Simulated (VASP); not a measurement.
Here is a VASP 6.6.1 calculation.

File INCAR:

```
PREC = Accurate
ENCUT = 520
EDIFF = 1E-7
ISMEAR = 0
SIGMA = 0.1
LREAL = False
LASPH = True
NELM = 100
ALGO = Fast
ISIF = 2
LWAVE = False
LCHARG = False
LDIPOL = True
IDIPOL = 3
DIPOL = 0.5 0.5 0.492
GGA = PS
NBANDS = 30
```

File KPOINTS:

```
regular mesh
0
Gamma
  9 9 1
```

The input POSCAR:

```
Tl3C
1.0
    3.3348130646      0.0000000000      0.0000000000
   -1.1116043549      3.1440919093      0.0000000000
    0.0000000000      0.0000000000     24.4457269306
Tl C
3 1
Direct
    0.5000000000      0.5000000000      0.3477090301
    0.0000000000      0.0000000000      0.4590930553
    0.5000000000      0.5000000000      0.5704770805
    1.0000000000      1.0000000000      0.5900469902
```

Potentials or basis: VASP PAW PBE potentials, release 64 (Tl_d, C).

Run with:

```console
$ cat potpaw_PBE.64/Tl_d/POTCAR potpaw_PBE.64/C/POTCAR > POTCAR
$ mpirun -np 1 vasp_std > vasp.out
```

Q: Estimate the band gap on the k mesh.

A: None (metal or under the smearing width).

Q: Estimate the largest force.

A: 0.392 eV/Å.

Forces in eV/Å, atoms in the order of the input:
```
Tl   0.000  0.000  0.036
Tl   0.000  0.000 -0.156
Tl   0.000  0.000 -0.272
C    0.000  0.000  0.392
```

Caveat: the PAW data sets were made with another functional, which shifts forces and pressure a little. The run has no spin-orbit coupling, so splittings on Tl are missing.

Cost: the PBEsol single point behind this (4 atoms in its input) needed 12 min on one MPI rank of Intel Xeon Platinum 8175M (Skylake/Cascade Lake). The host was shared, so the time is rough.
